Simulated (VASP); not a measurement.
# Ti3Sn (P6_3/mmc) in VASP: further runs, part 2 of 3

VASP 6.6.1. The steps go on from the part before.

**3. Single point, PBEsol (15.27 Å³/atom)**

This run uses another cell than the first one, of 15.27 Å³/atom.

INCAR reads:

```
PREC     = Accurate       # precision mode
ENCUT    = 500            # plane-wave cutoff, eV
EDIFF    = 1E-6           # SCF threshold, eV
ISMEAR   = 0              # smearing method
SIGMA    = 0.1            # smearing width, eV
LREAL    = F              # projectors in reciprocal space
LASPH    = T              # aspherical terms in the spheres
NELM     = 120            # most SCF steps
ALGO     = Normal         # electronic algorithm
ISIF     = 2              # what is computed and relaxed
LWAVE    = F              # write WAVECAR
LCHARG   = F              # write CHGCAR
GGA      = PS             # functional
NBANDS   = 60             # bands
GGA_COMPAT= F
```

KPOINTS reads:

```
Automatic mesh
0
Gamma
  6 6 8
```

POSCAR reads:

```
Ti3Sn
1.0
    5.5874883147      0.0000000000      0.0000000000
   -2.7937441574      4.8389068239      0.0000000000
    0.0000000000      0.0000000000      4.5175778860
Ti Sn
6 2
Direct
    0.1644088577      0.3288177154      0.7500000000
    0.6711822846      0.8355911423      0.7500000000
    0.1644088577      0.8355911423      0.7500000000
    0.8355911423      0.6711822846      0.2500000000
    0.3288177154      0.1644088577      0.2500000000
    0.8355911423      0.1644088577      0.2500000000
    0.6666666667      0.3333333333      0.7500000000
    0.3333333333      0.6666666667      0.2500000000
```

Potentials or basis: VASP PAW PBE potentials, release 64 (Ti_sv, Sn_d).

The run is started by

```sh
cat potpaw_PBE.64/Ti_sv/POTCAR potpaw_PBE.64/Sn_d/POTCAR > POTCAR
mpirun -np 1 vasp_std > vasp.out
```

OUTCAR:

```text
PREC = Accurate
   ENCUT = 500
   EDIFF = 1E-6
   ISMEAR = 0
   LREAL = F
   LASPH = T
   NELM = 120
   ISIF = 2
   GGA = PS

 ion  position               nearest neighbor table
   1  0.164  0.329  0.750-   2 2.76   3 2.76   6 2.76   6 2.76   5 2.76   5 2.76   8 2.79   8 2.79
                             7 2.79   7 2.79   2 2.83   3 2.83
   2  0.671  0.836  0.750-   1 2.76   3 2.76   6 2.76   6 2.76   4 2.76   4 2.76   8 2.79   8 2.79
                             7 2.79   7 2.79   1 2.83   3 2.83
   3  0.164  0.836  0.750-   2 2.76   1 2.76   4 2.76   4 2.76   5 2.76   5 2.76   8 2.79   8 2.79
                             7 2.79   7 2.79   2 2.83   1 2.83
   4  0.836  0.671  0.250-   5 2.76   6 2.76   3 2.76   3 2.76   2 2.76   2 2.76   7 2.79   7 2.79
                             8 2.79   8 2.79   5 2.83   6 2.83
   5  0.329  0.164  0.250-   4 2.76   6 2.76   3 2.76   3 2.76   1 2.76   1 2.76   7 2.79   7 2.79
                             8 2.79   8 2.79   4 2.83   6 2.83
   6  0.836  0.164  0.250-   5 2.76   4 2.76   1 2.76   1 2.76   2 2.76   2 2.76   7 2.79   7 2.79
                             8 2.79   8 2.79   5 2.83   4 2.83
   7  0.667  0.333  0.750-   6 2.79   6 2.79   5 2.79   5 2.79   4 2.79   4 2.79   1 2.79   2 2.79
                             3 2.79   3 2.79   1 2.79   2 2.79
   8  0.333  0.667  0.250-   3 2.79   3 2.79   2 2.79   2 2.79   1 2.79   1 2.79   4 2.79   5 2.79
                             6 2.79   6 2.79   4 2.79   5 2.79

  LATTYP: Found a hexagonal cell.
 ALAT       =     5.5874883147
 C/A-ratio  =     0.8085167488

  Lattice vectors:

 A1 = (   5.5874883147,   0.0000000000,   0.0000000000)
 A2 = (  -2.7937441574,   4.8389068239,   0.0000000000)
 A3 = (   0.0000000000,   0.0000000000,   4.5175778860)

Analysis of symmetry for initial positions (statically):
=====================================================================
 Subroutine PRICEL returns:
 Original cell was already a primitive cell.

 Routine SETGRP: Setting up the symmetry group for a
 hexagonal supercell.

 Subroutine GETGRP returns: Found 24 space group operations
 (whereof 12 operations were pure point group operations)
 out of a pool of 24 trial point group operations.

The static configuration has the point symmetry D_3d.
[... 158 lines left out ...]
 non-spin polarized calculation
 Gauss-broadening in eV      SIGMA  =   0.10
  energy-cutoff  :      500.00
  volume of cell :      122.14
 maximum number of plane-waves:      3143
 NGX is ok and might be reduce to    42
   NGX = 21   NGY = 21   NGZ = 17

 number of electron     100.0000000 magnetization

 number of electron      99.9999985 magnetization

 Free energy of the ion-electron system (eV)
  ---------------------------------------------------
  ext. energy  EPLUGINS =         0.00000000
  ---------------------------------------------------
  free energy    TOTEN  =       -60.36935799 eV

  energy without entropy =      -60.32979838  energy(sigma->0) =      -60.34957819

 E-fermi :  11.2947     XC(G=0): -12.5869

 val. band max:       11.2851757201   @ k =   0.1667  -0.0000   0.5000
 cond. band min:      11.2984769732   @ k =   0.3333   0.0000   0.0000
 fundamental gap:      0.0133012532
 Fermi energy:        11.2946711853

 k-point     1 :       0.0000    0.0000    0.0000
  band No.  band energies     occupation
      1     -45.0197      2.00000
      2     -44.8767      2.00000
      3     -44.8767      2.00000
      4     -44.8638      2.00000
      5     -44.8018      2.00000
      6     -44.8018      2.00000
[... 1501 lines left out ...]
     59      13.2808      0.00000
     60      13.3324      0.00000

 [... further k-points ...]

------------------------ aborting loop because EDIFF is reached ----------------------------------------

  FORCE on cell =-STRESS in cart. coord.  units (eV):
  Direction    XX          YY          ZZ          XY          YZ          ZX
  --------------------------------------------------------------------------------------
  -------------------------------------------------------------------------------------
  Total       15.7313845     15.7313845     15.7539646     -0.0000000      0.0000000      0.0000000
  in kB      206.3516715    206.3516715    206.6478599     -0.0000000      0.0000000      0.0000000
  external PRESSURE =     206.4504010 kB  Pullay stress =       0.0000000 kB

 VOLUME and BASIS-vectors are now :
 -----------------------------------------------------------------------------
  energy-cutoff  :      500.00
  volume of cell :      122.14
      direct lattice vectors                 reciprocal lattice vectors
     5.587488315  0.000000000  0.000000000     0.178971292  0.103329123  0.000000000
    -2.793744157  4.838906824  0.000000000     0.000000000  0.206658247  0.000000000
     0.000000000  0.000000000  4.517577886     0.000000000  0.000000000  0.221357556

 POSITION                                       TOTAL-FORCE (eV/Angst)
 -----------------------------------------------------------------------------------
     -0.00000      1.59112      3.38818         0.000000     -0.014992     -0.000000
      1.41580      4.04335      3.38818         0.012983      0.007496     -0.000000
     -1.41580      4.04335      3.38818        -0.012983      0.007496     -0.000000
      2.79374      3.24779      1.12939        -0.000000      0.014992      0.000000
      1.37795      0.79556      1.12939        -0.012983     -0.007496      0.000000
      4.20954      0.79556      1.12939         0.012983     -0.007496      0.000000
      2.79374      1.61297      3.38818        -0.000000     -0.000000      0.000000
     -0.00000      3.22594      1.12939        -0.000000      0.000000      0.000000
 -----------------------------------------------------------------------------------
    total drift:                               -0.000001      0.000000     -0.000000

  FREE ENERGIE OF THE ION-ELECTRON SYSTEM (eV)
  ---------------------------------------------------
  free  energy   TOTEN  =       -60.3693579874 eV

  energy  without entropy=      -60.3297983830  energy(sigma->0) =      -60.34957819
```

OSZICAR:

```text
N       E                     dE             d eps       ncg     rms          rms(c)
DAV:   1     0.140445668249E+04    0.14045E+04   -0.47399E+04  4248   0.241E+03
DAV:   2     0.165765131159E+03   -0.12387E+04   -0.12193E+04  4200   0.702E+02
DAV:   3    -0.317107726881E+02   -0.19748E+03   -0.19159E+03  5136   0.242E+02
DAV:   4    -0.640522206698E+02   -0.32341E+02   -0.31475E+02  6152   0.797E+01
DAV:   5    -0.666939480683E+02   -0.26417E+01   -0.26230E+01  6552   0.199E+01    0.266E+01
DAV:   6    -0.603356189907E+02    0.63583E+01   -0.27629E+01  5456   0.324E+01    0.746E+00
DAV:   7    -0.603183422938E+02    0.17277E-01   -0.34695E+00  5696   0.907E+00    0.425E+00
DAV:   8    -0.603590410658E+02   -0.40699E-01   -0.55566E-01  5752   0.497E+00    0.170E+00
DAV:   9    -0.603686939527E+02   -0.96529E-02   -0.15398E-01  5280   0.218E+00    0.571E-01
DAV:  10    -0.603688568919E+02   -0.16294E-03   -0.37966E-02  5724   0.107E+00    0.206E-01
DAV:  11    -0.603694550321E+02   -0.59814E-03   -0.21215E-03  6432   0.276E-01    0.390E-02
DAV:  12    -0.603693637926E+02    0.91240E-04   -0.37266E-04  6016   0.135E-01    0.403E-02
DAV:  13    -0.603693565968E+02    0.71958E-05   -0.10848E-04  5752   0.575E-02    0.641E-03
DAV:  14    -0.603693579472E+02   -0.13504E-05   -0.45794E-06  4332   0.149E-02    0.605E-03
DAV:  15    -0.603693579874E+02   -0.40265E-07   -0.22375E-06  3424   0.110E-02
   1 F= -.60369358E+02 E0= -.60349578E+02  d E =-.395596E-01
```

stdout:

```text
POSCAR found type information on POSCAR TiSn
 POSCAR found :  2 types and       8 ions
 scaLAPACK will be used
 -----------------------------------------------------------------------------
|                                                                             |
|                                                                             |
|     You enforced a specific xc type in the INCAR file but a different       |
|     I HOPE YOU KNOW WHAT YOU ARE DOING!                                     |
|                                                                             |
 -----------------------------------------------------------------------------

 LDA part: xc-table for (Slater+PW92), standard interpolation
 POSCAR, INCAR and KPOINTS ok, starting setup
 FFT: planning ... GRIDC
 FFT: planning ... GRID_SOFT
 FFT: planning ... GRID
 WAVECAR not read
 entering main loop
```

Wall time 2.2 min (1 thread of Intel Xeon 6975P-C (Granite Rapids), shared host); peak memory 0.35 GiB.

Results:

| Property | Result |
| --- | --- |
| Free energy | -60.3694 eV |
| Pressure | 20.6 GPa |
| Largest force | 0.015 eV/Å |
| Band gap on the k mesh | zero (bands 50 and 51 overlap by 0.50 eV) |

Forces in eV/Å, atoms in the order of the input:
```
Ti   0.000 -0.015  0.000
Ti   0.013  0.007  0.000
Ti  -0.013  0.007  0.000
Ti   0.000  0.015  0.000
Ti  -0.013 -0.007  0.000
Ti   0.013 -0.007  0.000
Sn   0.000  0.000  0.000
Sn   0.000  0.000  0.000
```

Caveat: the cell stands under pressure; the PAW data sets were made with another functional, which shifts forces and pressure a little; spin-orbit coupling is left out, which moves the levels of the heavy elements.

**4. Single point, PBEsol (15.79 Å³/atom)**

This run uses another cell than the first one, of 15.79 Å³/atom.

INCAR reads:

```
SYSTEM = Ti3Sn
PREC = Accurate
ENCUT = 500
EDIFF = 1E-6
ISMEAR = 0
SIGMA = 0.1
LREAL = .FALSE.
LASPH = .TRUE.
NELM = 120
ALGO = Normal
ISIF = 2
LWAVE = .FALSE.
LCHARG = .FALSE.
GGA = PS
NBANDS = 60
GGA_COMPAT = .FALSE.
```

KPOINTS reads:

```
Automatic mesh
0
G
  6 6 8
  0 0 0
```

POSCAR reads:

```
Ti3Sn
1.0
    5.6533996910      0.0000000000      0.0000000000
   -2.8266998455      4.8959877501      0.0000000000
    0.0000000000      0.0000000000      4.5632918258
Ti Sn
6 2
Direct
    0.1644362967      0.3288725934      0.7500000000
    0.6711274066      0.8355637033      0.7500000000
    0.1644362967      0.8355637033      0.7500000000
    0.8355637033      0.6711274066      0.2500000000
    0.3288725934      0.1644362967      0.2500000000
    0.8355637033      0.1644362967      0.2500000000
    0.6666666667      0.3333333333      0.7500000000
    0.3333333333      0.6666666667      0.2500000000
```

Potentials or basis: VASP PAW PBE potentials, release 64 (Ti_sv, Sn_d).

The run is started by

```sh
cat potpaw_PBE.64/Ti_sv/POTCAR potpaw_PBE.64/Sn_d/POTCAR > POTCAR
mpirun -np 1 vasp_std > vasp.out
```

OUTCAR:

```text
SYSTEM = Ti3Sn
   PREC = Accurate
   ENCUT = 500
   EDIFF = 1E-6
   ISMEAR = 0
   LREAL = .FALSE.
   LASPH = .TRUE.
   NELM = 120
   ISIF = 2
   GGA = PS

 ion  position               nearest neighbor table
   1  0.164  0.329  0.750-   2 2.79   3 2.79   5 2.79   5 2.79   6 2.79   6 2.79   8 2.82   8 2.82
                             7 2.83   7 2.83   3 2.86   2 2.86
   2  0.671  0.836  0.750-   1 2.79   3 2.79   6 2.79   6 2.79   4 2.79   4 2.79   8 2.82   8 2.82
                             7 2.83   7 2.83   1 2.86   3 2.86
   3  0.164  0.836  0.750-   1 2.79   2 2.79   5 2.79   5 2.79   4 2.79   4 2.79   8 2.82   8 2.82
                             7 2.83   7 2.83   1 2.86   2 2.86
   4  0.836  0.671  0.250-   5 2.79   6 2.79   2 2.79   2 2.79   3 2.79   3 2.79   7 2.82   7 2.82
                             8 2.83   8 2.83   6 2.86   5 2.86
   5  0.329  0.164  0.250-   4 2.79   6 2.79   3 2.79   3 2.79   1 2.79   1 2.79   7 2.82   7 2.82
                             8 2.83   8 2.83   4 2.86   6 2.86
   6  0.836  0.164  0.250-   4 2.79   5 2.79   2 2.79   2 2.79   1 2.79   1 2.79   7 2.82   7 2.82
                             8 2.83   8 2.83   4 2.86   5 2.86
   7  0.667  0.333  0.750-   6 2.82   6 2.82   4 2.82   4 2.82   5 2.82   5 2.82   2 2.83   1 2.83
[... 215 lines left out ...]
      4     -45.3852      2.00000
      5     -45.3317      2.00000
      6     -45.3317      2.00000
[... 1501 lines left out ...]
     59      12.7590      0.00000
     60      12.8303      0.00000

 [... further k-points ...]

------------------------ aborting loop because EDIFF is reached ----------------------------------------

  FORCE on cell =-STRESS in cart. coord.  units (eV):
  Direction    XX          YY          ZZ          XY          YZ          ZX
  --------------------------------------------------------------------------------------
  -------------------------------------------------------------------------------------
  Total       11.2244952     11.2244952     11.2858647      0.0000000      0.0000000      0.0000000
  in kB      142.3800512    142.3800512    143.1585081      0.0000000      0.0000000      0.0000000
  external PRESSURE =     142.6395369 kB  Pullay stress =       0.0000000 kB

 VOLUME and BASIS-vectors are now :
 -----------------------------------------------------------------------------
  energy-cutoff  :      500.00
  volume of cell :      126.31
      direct lattice vectors                 reciprocal lattice vectors
     5.653399691  0.000000000  0.000000000     0.176884716  0.102124439  0.000000000
    -2.826699845  4.895987750  0.000000000     0.000000000  0.204248877  0.000000000
     0.000000000  0.000000000  4.563291826     0.000000000  0.000000000  0.219140050

 POSITION                                       TOTAL-FORCE (eV/Angst)
 -----------------------------------------------------------------------------------
      0.00000      1.61016      3.42247        -0.000000     -0.018440      0.000000
      1.43226      4.09091      3.42247         0.015969      0.009220     -0.000000
     -1.43226      4.09091      3.42247        -0.015969      0.009220     -0.000000
      2.82670      3.28583      1.14082        -0.000000      0.018440     -0.000000
      1.39444      0.80508      1.14082        -0.015969     -0.009220      0.000000
      4.25896      0.80508      1.14082         0.015969     -0.009220      0.000000
      2.82670      1.63200      3.42247        -0.000000      0.000000      0.000000
     -0.00000      3.26399      1.14082        -0.000000      0.000000      0.000000
 -----------------------------------------------------------------------------------
    total drift:                               -0.000001      0.000000     -0.000000

  FREE ENERGIE OF THE ION-ELECTRON SYSTEM (eV)
  ---------------------------------------------------
  free  energy   TOTEN  =       -60.8236746465 eV

  energy  without entropy=      -60.7830585578  energy(sigma->0) =      -60.80336660
```

OSZICAR:

```text
N       E                     dE             d eps       ncg     rms          rms(c)
DAV:   1     0.139353517731E+04    0.13935E+04   -0.47494E+04  4256   0.238E+03
DAV:   2     0.163573729898E+03   -0.12300E+04   -0.12110E+04  4200   0.697E+02
DAV:   3    -0.330326596943E+02   -0.19661E+03   -0.19081E+03  5180   0.241E+02
DAV:   4    -0.648160361670E+02   -0.31783E+02   -0.30932E+02  6152   0.784E+01
DAV:   5    -0.674588827796E+02   -0.26428E+01   -0.26274E+01  6632   0.196E+01    0.255E+01
DAV:   6    -0.608027551140E+02    0.66561E+01   -0.29790E+01  5460   0.330E+01    0.680E+00
DAV:   7    -0.607832617594E+02    0.19493E-01   -0.34198E+00  5664   0.891E+00    0.410E+00
DAV:   8    -0.608132857252E+02   -0.30024E-01   -0.50770E-01  5788   0.471E+00    0.164E+00
DAV:   9    -0.608229457890E+02   -0.96601E-02   -0.13732E-01  5264   0.200E+00    0.539E-01
DAV:  10    -0.608232689738E+02   -0.32318E-03   -0.37060E-02  5704   0.107E+00    0.172E-01
DAV:  11    -0.608237418227E+02   -0.47285E-03   -0.17109E-03  6432   0.247E-01    0.369E-02
DAV:  12    -0.608236811970E+02    0.60626E-04   -0.35614E-04  6284   0.123E-01    0.382E-02
DAV:  13    -0.608236733171E+02    0.78799E-05   -0.11159E-04  5512   0.567E-02    0.686E-03
DAV:  14    -0.608236749222E+02   -0.16051E-05   -0.66242E-06  5032   0.160E-02    0.709E-03
DAV:  15    -0.608236746465E+02    0.27574E-06   -0.33608E-06  3824   0.116E-02
   1 F= -.60823675E+02 E0= -.60803367E+02  d E =-.406161E-01
```

Run time: 2.4 min. Hardware: 1 thread of Intel Xeon 6975P-C (Granite Rapids), shared host; peak memory 0.36 GiB.

Results:

| Item | Value |
| --- | --- |
| Free energy | -60.8237 eV |
| Pressure | 14.3 GPa |
| Largest force | 0.018 eV/Å |
| Band gap on the k mesh | zero (bands 50 and 51 overlap by 0.49 eV) |

Forces on the atoms (eV/Å):
```
Ti   0.000 -0.018  0.000
Ti   0.016  0.009  0.000
Ti  -0.016  0.009  0.000
Ti   0.000  0.018  0.000
Ti  -0.016 -0.009  0.000
Ti   0.016 -0.009  0.000
Sn   0.000  0.000  0.000
Sn   0.000  0.000  0.000
```

Caveat: the cell stands under pressure; the PAW data sets were made with another functional, which shifts forces and pressure a little; spin-orbit coupling is left out, which moves the levels of the heavy elements.

(Part 2 of 3 ends here.)
